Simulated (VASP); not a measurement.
## ZnS (Wurtzite-6H): energy above the fitted minimum against volume, fitted and tested on a withheld row

The database entry behind the starting cell has ideal inner coordinates that were not refined, so it need not match the best structure at ambient conditions.

System: ZnS (Wurtzite-6H), 6 Zn and 6 S in the cell, space group P6_3mc. From the study “A VASP study of ZnS (Wurtzite-6H) (AM05): structure first, properties next”.

Method: AM05; plane waves and PAW (Zn, S); Birch-Murnaghan fit, AM05; plane waves and PAW (VASP 6.6.1). Semilocal functionals usually underestimate gaps. No search among competing phases was made, and a listed structure need not be the one stable at ambient conditions. All values are for a static lattice at zero temperature.

Results; the value marked ? is withheld:

```csv
volume (Å³/atom),energy above the fitted minimum (eV/atom)
18.195,0.02039
18.582,0.00918
18.969,?
19.356,0.00008
19.743,0.00121
20.13,0.00574
20.517,0.01317
```

Q: What energy above the fitted minimum should the row at volume = 18.969 Å³/atom hold? Fit a suitable law to the other rows.

**Law.** Energy against volume follows the Birch–Murnaghan form, which is a polynomial in the Eulerian strain: third order, a cubic in t = (V/19.356)^(−2/3) − 1. In symbols, E = c0 + c1 t + c2 t² + c3 t³, with energy above the fitted minimum in eV/atom.

**Fit.** Least squares on 6 rows gives c0 = 6.0850e-5, c1 = 0.0448711, c2 = 10.3051 and c3 = 2.33359.

```csv
volume (Å³/atom),t,computed,fit,computed − fit
18.195,0.042099,0.02039,0.020388,0.000002
18.582,0.02758,0.00918,0.009186,-0.000006
19.356,0,0.00008,0.000061,0.000019
19.743,-0.013111,0.00121,0.001239,-0.000029
20.13,-0.025801,0.00574,0.005723,0.000017
20.517,-0.03809,0.01317,0.013174,-0.000004
```

The slope vanishes at t = -0.002179, so the minimum lies at V = 19.356 × (1 + t)^(−3/2) = 19.42 Å³/atom. There B = V d²E/dV² = (4/9)(1 + t)² (d²E/dt²) / V = 75.1 GPa.

**Prediction.** At volume = 18.969 Å³/atom, t = 0.013555, so the law predicts 0.002568 eV/atom. The computed value is 0.00253 eV/atom, 0.000038 below the prediction. The row lies between fitted rows, so this is an interpolation. The miss is 2.4 times the rms residual of the fit, 0.000016.

Wall times in the study that this comes from, which may hold more runs than are used here (VASP, AM05, ZnS, 12 atoms, cutoff 400 eV), all on 8 MPI ranks of Intel Xeon Platinum 8259CL at 2.50GHz (Skylake/Cascade Lake), shared host:

| run | k-mesh | runs | wall time |
| --- | --- | --- | --- |
| cell relaxation | 6×6×1 | 2 | 23 to 67 s each |
| SCF | 6×6×1 | 8 | 18 to 24 s each |
| SCF and bands | 6×6×1 | 1 | 2.5 min |
| SCF and DOS | 9×9×2 | 1 | 67 s |

[Lines on the potential files, build, host, timing and source positions are cut from VASP's logs without a mark.]

[Logs are printed without paths, hosts, clocks, repeated set-up lines and the standing remarks that a program may print on its own settings, such as how far it seeks lower states.]

[Hosts, paths, dates, database ids (printed as entryN), source tags and the programs' standing remarks are cut or masked in the printed files.]

[A measured line is paired with the nearest computed mode of its activity, which favours agreement.]

[In band tables of VASP the shares of atoms and orbitals are scaled to a sum of 1 inside the atoms' spheres.]
